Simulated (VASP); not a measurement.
# A VASP study of BaCoSO (LDA + U): structure first, properties next, part 7 of 9

How well does LDA + U reproduce what experiment finds for BaCoSO? The cell is relaxed first, and properties follow on it. The start is a computed cell from the Materials Project.

VASP 6.6.1, plane waves and PAW; the level of theory is named at each step.

Still holding for the runs below: The magnetic state follows from one typed start and may not be the lowest. The valence top and the conduction bottom belong to opposite spins.

So far, gap on the k-mesh (eV): step 2 (full relaxation (LDA + U)) 1.15; step 6 (total and projected DOS (LDA + U)) 1.11. The relaxed cell has a, b, c = 3.925, 12.528, 6.003 Å (conventional setting).

## 7. Optical spectrum (LDA + U)

Level of this step: LDA, DFT+U (Co d 5 eV), spin-polarised from a ferromagnetic start; plane waves and PAW (Ba_sv, Co, S, O) (VASP).

LOPTICS sums transitions from filled to empty bands. NBANDS is raised for it.

The input, INCAR:

```
SYSTEM = BaCoSO
PREC = Accurate
ENCUT = 520
EDIFF = 1E-06
NELM = 100
ISMEAR = 0
SIGMA = 0.05
LREAL = .FALSE.
ALGO = Normal
GGA = CA
NBANDS = 95
ISPIN = 2
MAGMOM = 0.007 0.007 2.621 2.621 0.074 0.074 0.15 0.15
LDAU = .TRUE.
LDAUTYPE = 2
LDAUL = -1 2 -1 -1
LDAUU = 0 5 0 0
LDAUJ = 0 0 0 0
LDAUPRINT = 1
LASPH = .TRUE.
LMAXMIX = 4
LORBIT = 11
LWAVE = .FALSE.
LCHARG = .FALSE.
KPAR = 4
LOPTICS = .TRUE.
NEDOS = 1500
CSHIFT = 0.1
```

The input, POSCAR:

```
BaCoSO
1.0
    3.9254967528      0.0000000000      0.0000000000
    0.0000000000      0.0000000000      6.0033895873
    1.9627483764     -6.2641954150      0.0000000000
Ba Co S O
2 2 2 2
Direct
    0.3872647693      0.2500000000      0.2254704613
    0.6127352307      0.7500000000      0.7745295387
    0.0948693105      0.2500000000      0.8102613790
    0.9051306895      0.7500000000      0.1897386210
    0.6917179305      0.2500000000      0.6165641390
    0.3082820695      0.7500000000      0.3834358610
    0.0000000000      0.5000000000      0.0000000000
    0.0000000000      0.0000000000      0.0000000000
```

The input, KPOINTS:

```
Automatic mesh
0
Gamma
8 5 8
0 0 0
```

The projector-augmented-wave data sets are Ba_sv, Co, S and O (LDA family, release 64).

Run with:

```console
$ mpirun -np 4 vasp_std
```

The program printed:

```text
[... set-up lines as in an earlier step ...]
 entering main loop
       N       E                     dE             d eps       ncg     rms          rms(c)
DAV:   1     0.510579773524E+03    0.51058E+03   -0.21846E+04 23940   0.641E+02
DAV:   2     0.958287037574E+01   -0.50100E+03   -0.44163E+03 24956   0.196E+02
DAV:   3    -0.505954755999E+02   -0.60178E+02   -0.56113E+02 27189   0.701E+01
DAV:   4    -0.536123405833E+02   -0.30169E+01   -0.29675E+01 34136   0.133E+01
DAV:   5    -0.536725667816E+02   -0.60226E-01   -0.60141E-01 29640   0.193E+00    0.274E+01
DAV:   6    -0.532801099997E+02    0.39246E+00   -0.40745E+01 32603   0.516E+01    0.485E+01
DAV:   7    -0.467439863040E+02    0.65361E+01   -0.20258E+01 30109   0.363E+01    0.126E+01
DAV:   8    -0.476482507818E+02   -0.90426E+00   -0.45393E+00 31957   0.685E+00    0.847E+00
DAV:   9    -0.482076747725E+02   -0.55942E+00   -0.30820E+00 32094   0.623E+00    0.302E+00
DAV:  10    -0.484360290527E+02   -0.22835E+00   -0.29967E-01 31003   0.289E+00    0.147E+00
DAV:  11    -0.484567770477E+02   -0.20748E-01   -0.48135E-02 30652   0.915E-01    0.880E-01
DAV:  12    -0.484761295399E+02   -0.19352E-01   -0.12889E-02 29485   0.541E-01    0.401E-01
DAV:  13    -0.484801106565E+02   -0.39811E-02   -0.46754E-03 29194   0.231E-01    0.242E-01
DAV:  14    -0.484807208727E+02   -0.61022E-03   -0.73699E-04 31500   0.139E-01    0.135E-01
DAV:  15    -0.484810488453E+02   -0.32797E-03   -0.50672E-04 31690   0.158E-01    0.315E-02
DAV:  16    -0.484810843014E+02   -0.35456E-04   -0.26596E-04 29986   0.456E-02    0.278E-02
DAV:  17    -0.484810855927E+02   -0.12913E-05   -0.10695E-05 32560   0.101E-02    0.176E-02
DAV:  18    -0.484810882382E+02   -0.26455E-05   -0.66380E-06 26058   0.118E-02    0.730E-03
DAV:  19    -0.484810897405E+02   -0.15023E-05   -0.19155E-06 20872   0.500E-03    0.450E-03
DAV:  20    -0.484810902713E+02   -0.53074E-06   -0.88815E-07 16691   0.305E-03
   1 F= -.48481090E+02 E0= -.48481090E+02  d E =-.104450E-11  mag=     6.0000
 optical routines
 imaginary and real dielectric function
 recalculating local potential from charge density
 direction            1
 direction            2
 direction            3
```

It took 5.8 min on 4 MPI ranks of Intel Xeon 6975P-C (Granite Rapids), shared host; peak memory 9.1 GiB.

From OUTCAR (step 7):

```text
   k-points           NKPTS =     63   k-points in BZ     NKDIM =     63   number of bands    NBANDS=     95

   NELECT =      62.0000    total number of electrons

atom =   3  type =  2  l = 2

 onsite density matrix

spin component  1

  0.9795 -0.0000  0.0000  0.0000 -0.0000
 -0.0000  0.9967  0.0000  0.0000  0.0000
  0.0000  0.0000  0.9863 -0.0000 -0.0040
  0.0000  0.0000 -0.0000  0.9703  0.0000
 -0.0000  0.0000 -0.0040  0.0000  0.9656

spin component  2

  0.1383  0.0000  0.0000 -0.0000 -0.0000
  0.0000  0.1562  0.0000 -0.0000  0.0000
  0.0000  0.0000  0.2788  0.0000  0.2934
 -0.0000 -0.0000  0.0000  0.9539  0.0000
 -0.0000  0.0000  0.2934  0.0000  0.8162

 occupancies and eigenvectors

  o =  0.1383  v =  0.0000  0.0000  0.0000  0.0000  0.0000  1.0000  0.0000  0.0000  0.0000  0.0000      0.0000  0.0000  0.0000  0.0000  0.0000  0.0000  0.0000  0.0000  0.0000  0.0000
  o =  0.1497  v =  0.0000  0.0000  0.0000  0.0000  0.0000  0.0000  0.0000  0.9153 -0.0000 -0.4029      0.0000  0.0000  0.0000  0.0000  0.0000  0.0000  0.0000  0.0000  0.0000  0.0000
  o =  0.1562  v =  0.0000  0.0000  0.0000  0.0000  0.0000  0.0000  1.0000 -0.0000  0.0000  0.0000      0.0000  0.0000  0.0000  0.0000  0.0000  0.0000  0.0000  0.0000  0.0000  0.0000
  o =  0.9453  v =  0.0000  0.0000  0.0000  0.0000  0.0000  0.0000  0.0000 -0.4029 -0.0000 -0.9153      0.0000  0.0000  0.0000  0.0000  0.0000  0.0000  0.0000  0.0000  0.0000  0.0000
  o =  0.9539  v =  0.0000  0.0000  0.0000  0.0000  0.0000  0.0000 -0.0000 -0.0000  1.0000 -0.0000      0.0000  0.0000  0.0000  0.0000  0.0000  0.0000  0.0000  0.0000  0.0000  0.0000
  o =  0.9649  v =  0.0000 -0.0000  0.1822  0.0000  0.9833  0.0000  0.0000  0.0000  0.0000  0.0000      0.0000  0.0000  0.0000  0.0000  0.0000  0.0000  0.0000  0.0000  0.0000  0.0000
  o =  0.9703  v =  0.0000  0.0000 -0.0000  1.0000 -0.0000  0.0000  0.0000  0.0000  0.0000  0.0000      0.0000  0.0000  0.0000  0.0000  0.0000  0.0000  0.0000  0.0000  0.0000  0.0000
  o =  0.9795  v =  1.0000  0.0000  0.0000  0.0000  0.0000  0.0000  0.0000  0.0000  0.0000  0.0000      0.0000  0.0000  0.0000  0.0000  0.0000  0.0000  0.0000  0.0000  0.0000  0.0000
  o =  0.9871  v =  0.0000 -0.0000  0.9833  0.0000 -0.1822  0.0000  0.0000  0.0000  0.0000  0.0000      0.0000  0.0000  0.0000  0.0000  0.0000  0.0000  0.0000  0.0000  0.0000  0.0000
  o =  0.9967  v =  0.0000  1.0000  0.0000 -0.0000  0.0000  0.0000  0.0000  0.0000  0.0000  0.0000      0.0000  0.0000  0.0000  0.0000  0.0000  0.0000  0.0000  0.0000  0.0000  0.0000

atom =   4  type =  2  l = 2

 onsite density matrix

spin component  1

  0.9795 -0.0000  0.0000 -0.0000 -0.0000
 -0.0000  0.9967 -0.0000  0.0000  0.0000
  0.0000 -0.0000  0.9863 -0.0000 -0.0040
 -0.0000  0.0000 -0.0000  0.9703  0.0000
 -0.0000  0.0000 -0.0040  0.0000  0.9656

spin component  2

  0.1383  0.0000  0.0000 -0.0000 -0.0000
  0.0000  0.1562  0.0000 -0.0000 -0.0000
  0.0000  0.0000  0.2788  0.0000  0.2934
 -0.0000 -0.0000  0.0000  0.9539  0.0000
 -0.0000 -0.0000  0.2934  0.0000  0.8162

 occupancies and eigenvectors

  o =  0.1383  v =  0.0000  0.0000  0.0000  0.0000  0.0000  1.0000  0.0000  0.0000  0.0000  0.0000      0.0000  0.0000  0.0000  0.0000  0.0000  0.0000  0.0000  0.0000  0.0000  0.0000
  o =  0.1497  v =  0.0000  0.0000  0.0000  0.0000  0.0000  0.0000 -0.0000  0.9153 -0.0000 -0.4029      0.0000  0.0000  0.0000  0.0000  0.0000  0.0000  0.0000  0.0000  0.0000  0.0000
  o =  0.1562  v =  0.0000  0.0000  0.0000  0.0000  0.0000  0.0000  1.0000  0.0000  0.0000 -0.0000      0.0000  0.0000  0.0000  0.0000  0.0000  0.0000  0.0000  0.0000  0.0000  0.0000
  o =  0.9453  v =  0.0000  0.0000  0.0000  0.0000  0.0000  0.0000  0.0000  0.4029 -0.0000  0.9153      0.0000  0.0000  0.0000  0.0000  0.0000  0.0000  0.0000  0.0000  0.0000  0.0000
  o =  0.9539  v =  0.0000  0.0000  0.0000  0.0000  0.0000  0.0000  0.0000 -0.0000 -1.0000 -0.0000      0.0000  0.0000  0.0000  0.0000  0.0000  0.0000  0.0000  0.0000  0.0000  0.0000
  o =  0.9649  v =  0.0000 -0.0000 -0.1822 -0.0000 -0.9833  0.0000  0.0000  0.0000  0.0000  0.0000      0.0000  0.0000  0.0000  0.0000  0.0000  0.0000  0.0000  0.0000  0.0000  0.0000
  o =  0.9703  v =  0.0000 -0.0000 -0.0000 -1.0000  0.0000  0.0000  0.0000  0.0000  0.0000  0.0000      0.0000  0.0000  0.0000  0.0000  0.0000  0.0000  0.0000  0.0000  0.0000  0.0000
  o =  0.9795  v =  1.0000  0.0000  0.0000  0.0000  0.0000  0.0000  0.0000  0.0000  0.0000  0.0000      0.0000  0.0000  0.0000  0.0000  0.0000  0.0000  0.0000  0.0000  0.0000  0.0000
  o =  0.9871  v =  0.0000 -0.0000  0.9833 -0.0000 -0.1822  0.0000  0.0000  0.0000  0.0000  0.0000      0.0000  0.0000  0.0000  0.0000  0.0000  0.0000  0.0000  0.0000  0.0000  0.0000
  o =  0.9967  v =  0.0000  1.0000  0.0000 -0.0000 -0.0000  0.0000  0.0000  0.0000  0.0000  0.0000      0.0000  0.0000  0.0000  0.0000  0.0000  0.0000  0.0000  0.0000  0.0000  0.0000

 E-fermi :   4.2636

 spin component 1
 k-point     1 :       0.0000    0.0000    0.0000
  band No.  band energies     occupation
    ...
     30       2.5048      1.00000
     31       2.5781      1.00000
     32       3.6815      1.00000
     33       3.8773      1.00000
     34       4.0540      1.00000
     35       6.9474      0.00000
     36       7.2826      0.00000
     37       7.5413      0.00000
     38       8.1195      0.00000
     39       8.9591      0.00000
    ...

 k-point     2 :       0.1250    0.0000    0.0000
  band No.  band energies     occupation
    ...
     30       2.5346      1.00000
     31       2.5949      1.00000
     32       3.2789      1.00000
     33       3.5451      1.00000
     34       3.9612      1.00000
     35       7.4516      0.00000
     36       7.6469      0.00000
     37       8.0353      0.00000
     38       8.3077      0.00000
     39       8.8361      0.00000
    ...

  Total       -0.0052095     -0.0096220     -0.0082873      0.0000000     -0.0000000      0.0000000
  in kB       -0.0565388     -0.1044291     -0.0899429      0.0000000     -0.0000000      0.0000000
  external PRESSURE =      -0.0836369 kB  Pullay stress =       0.0000000 kB

 POSITION                                       TOTAL-FORCE (eV/Angst)
 -----------------------------------------------------------------------------------
      1.96275     -1.41239      1.50085         0.000000      0.009505      0.000000
      3.92550     -4.85180      4.50254         0.000000     -0.009505      0.000000
      1.96275     -5.07564      1.50085         0.000000     -0.004607      0.000000
      3.92550     -1.18856      4.50254        -0.000000      0.004607      0.000000
      3.92550     -3.86228      1.50085         0.000000     -0.008836      0.000000
      1.96275     -2.40192      4.50254        -0.000000      0.008836      0.000000
      0.00000      0.00000      3.00169        -0.000000     -0.000000      0.000000
      0.00000      0.00000      0.00000        -0.000000     -0.000000      0.000000
 -----------------------------------------------------------------------------------
    total drift:                               -0.000000     -0.000000      0.000000

  FREE ENERGIE OF THE ION-ELECTRON SYSTEM (eV)
  ---------------------------------------------------
  free  energy   TOTEN  =       -48.4810902713 eV

  energy  without entropy=      -48.4810902713  energy(sigma->0) =      -48.48109027

 plasma frequency squared (from intraband transitions) (eV^2)
  --------------------------------------------------------------------------------------
       0.000       0.000       0.000
       0.000       0.000      -0.000
       0.000      -0.000       0.000

[... 10 parts as in an earlier step ...]

[... 12 further parts left out ...]
```

These are independent-particle spectra without excitons or local fields, and fine structure depends on the mesh and on CSHIFT.

Numbers from this step:

```yaml
scf_cycles: 20
bands: 95
fermi_energy: 4.264 eV
pressure: -0.008364 GPa
moment_of_the_cell_from_the_last_line_of_the_log: 6 μB
gap_on_the_k_mesh: 1.106 eV
least_direct_gap_on_the_k_mesh: 1.338 eV
```

Imaginary dielectric function against photon energy; read off at these points:

| photon energy (eV) | xx | yy | zz |
| --- | --- | --- | --- |
| 0.0 | 0 | 0 | 0 |
| 1.0 | 0.123 | 0.0706 | 0.0657 |
| 2.0 | 0.948 | 1.26 | 0.594 |
| 3.0 | 3.56 | 2.45 | 2.67 |
| 3.6 | 4.09 | 2.57 | 2.22 |
| 4.0 | 3.36 | 3.27 | 2.15 |
| 5.0 | 5.98 | 5.34 | 4.22 |
| 5.5 | 7.03 | 6.79 | 5.59 |
| 6.0 | 6.86 | 6.97 | 6.95 |
| 6.5 | 7.54 | 7.36 | 8.69 |
| 6.7 | 6.83 | 8.01 | 8.49 |
| 7.0 | 6.69 | 7.35 | 7.41 |
| 8.0 | 4.81 | 4.54 | 4.35 |
| 9.0 | 3.58 | 3.33 | 3.45 |
| 10.0 | 3.46 | 2.57 | 2.92 |
| 11.0 | 2.53 | 2.47 | 2.33 |
| 12.0 | 1.74 | 2.06 | 2.00 |
| 13.0 | 1.48 | 1.64 | 1.77 |
| 14.0 | 1.50 | 1.47 | 1.46 |
| 15.0 | 1.99 | 1.64 | 1.66 |
| 16.0 | 2.22 | 2.49 | 2.28 |
| 16.5 | 2.35 | 2.63 | 2.33 |
| 17.0 | 2.04 | 2.74 | 2.78 |
| 18.0 | 1.97 | 1.86 | 2.45 |
| 19.0 | 1.48 | 1.59 | 1.45 |
| 20.0 | 0.881 | 0.845 | 0.981 |
| 21.0 | 0.785 | 0.707 | 0.764 |
| 22.0 | 0.650 | 0.626 | 0.697 |
| 23.0 | 0.523 | 0.522 | 0.525 |
| 24.0 | 0.443 | 0.510 | 0.393 |

Real dielectric function against photon energy:

| photon energy (eV) | xx | yy | zz |
| --- | --- | --- | --- |
| 0 | 6.68 | 6.22 | 5.84 |
| 1 | 7.11 | 6.51 | 6.10 |
| 2 | 7.59 | 7.61 | 6.64 |
| 3 | 7.46 | 6.60 | 6.42 |
| 4 | 6.51 | 7.01 | 6.65 |
| 5 | 6.91 | 7.10 | 7.65 |
| 6 | 4.11 | 4.30 | 6.21 |
| 7 | 1.42 | 0.942 | 0.691 |
| 8 | 0.448 | 0.0953 | 0.454 |
| 9 | 0.167 | -0.247 | -0.191 |
| 10 | 0.0955 | 0.223 | 0.0587 |
| 11 | -0.620 | -0.0396 | -0.0257 |
| 12 | -0.329 | 0.268 | 0.140 |
| 13 | 0.227 | 0.649 | 0.363 |
| 14 | 0.627 | 0.638 | 0.499 |
| 15 | 1.03 | 1.15 | 1.06 |
| 16 | 0.620 | 0.881 | 1.02 |
| 17 | 0.0557 | -0.0297 | 0.497 |
| 18 | -0.194 | -0.604 | -0.645 |
| 19 | -0.791 | -0.880 | -0.914 |
| 20 | -0.406 | -0.498 | -0.607 |
| 21 | -0.240 | -0.257 | -0.265 |
| 22 | -0.260 | -0.156 | -0.305 |
| 23 | -0.117 | -0.0417 | -0.147 |
| 24 | -0.0257 | -0.0195 | -0.0313 |

[end of part 7 of 9]

[Lines on the potential files, build, host, timing and source positions are cut from VASP's logs without a mark.]

[Logs are printed without paths, hosts, clocks, repeated set-up lines and the standing remarks that a program may print on its own settings, such as how far it seeks lower states.]

[Hosts, paths, dates, database ids (printed as entryN), source tags and the programs' standing remarks are cut or masked in the printed files.]

[A measured line is paired with the nearest computed mode of its activity, which favours agreement.]

[In band tables of VASP the shares of atoms and orbitals are scaled to a sum of 1 inside the atoms' spheres.]
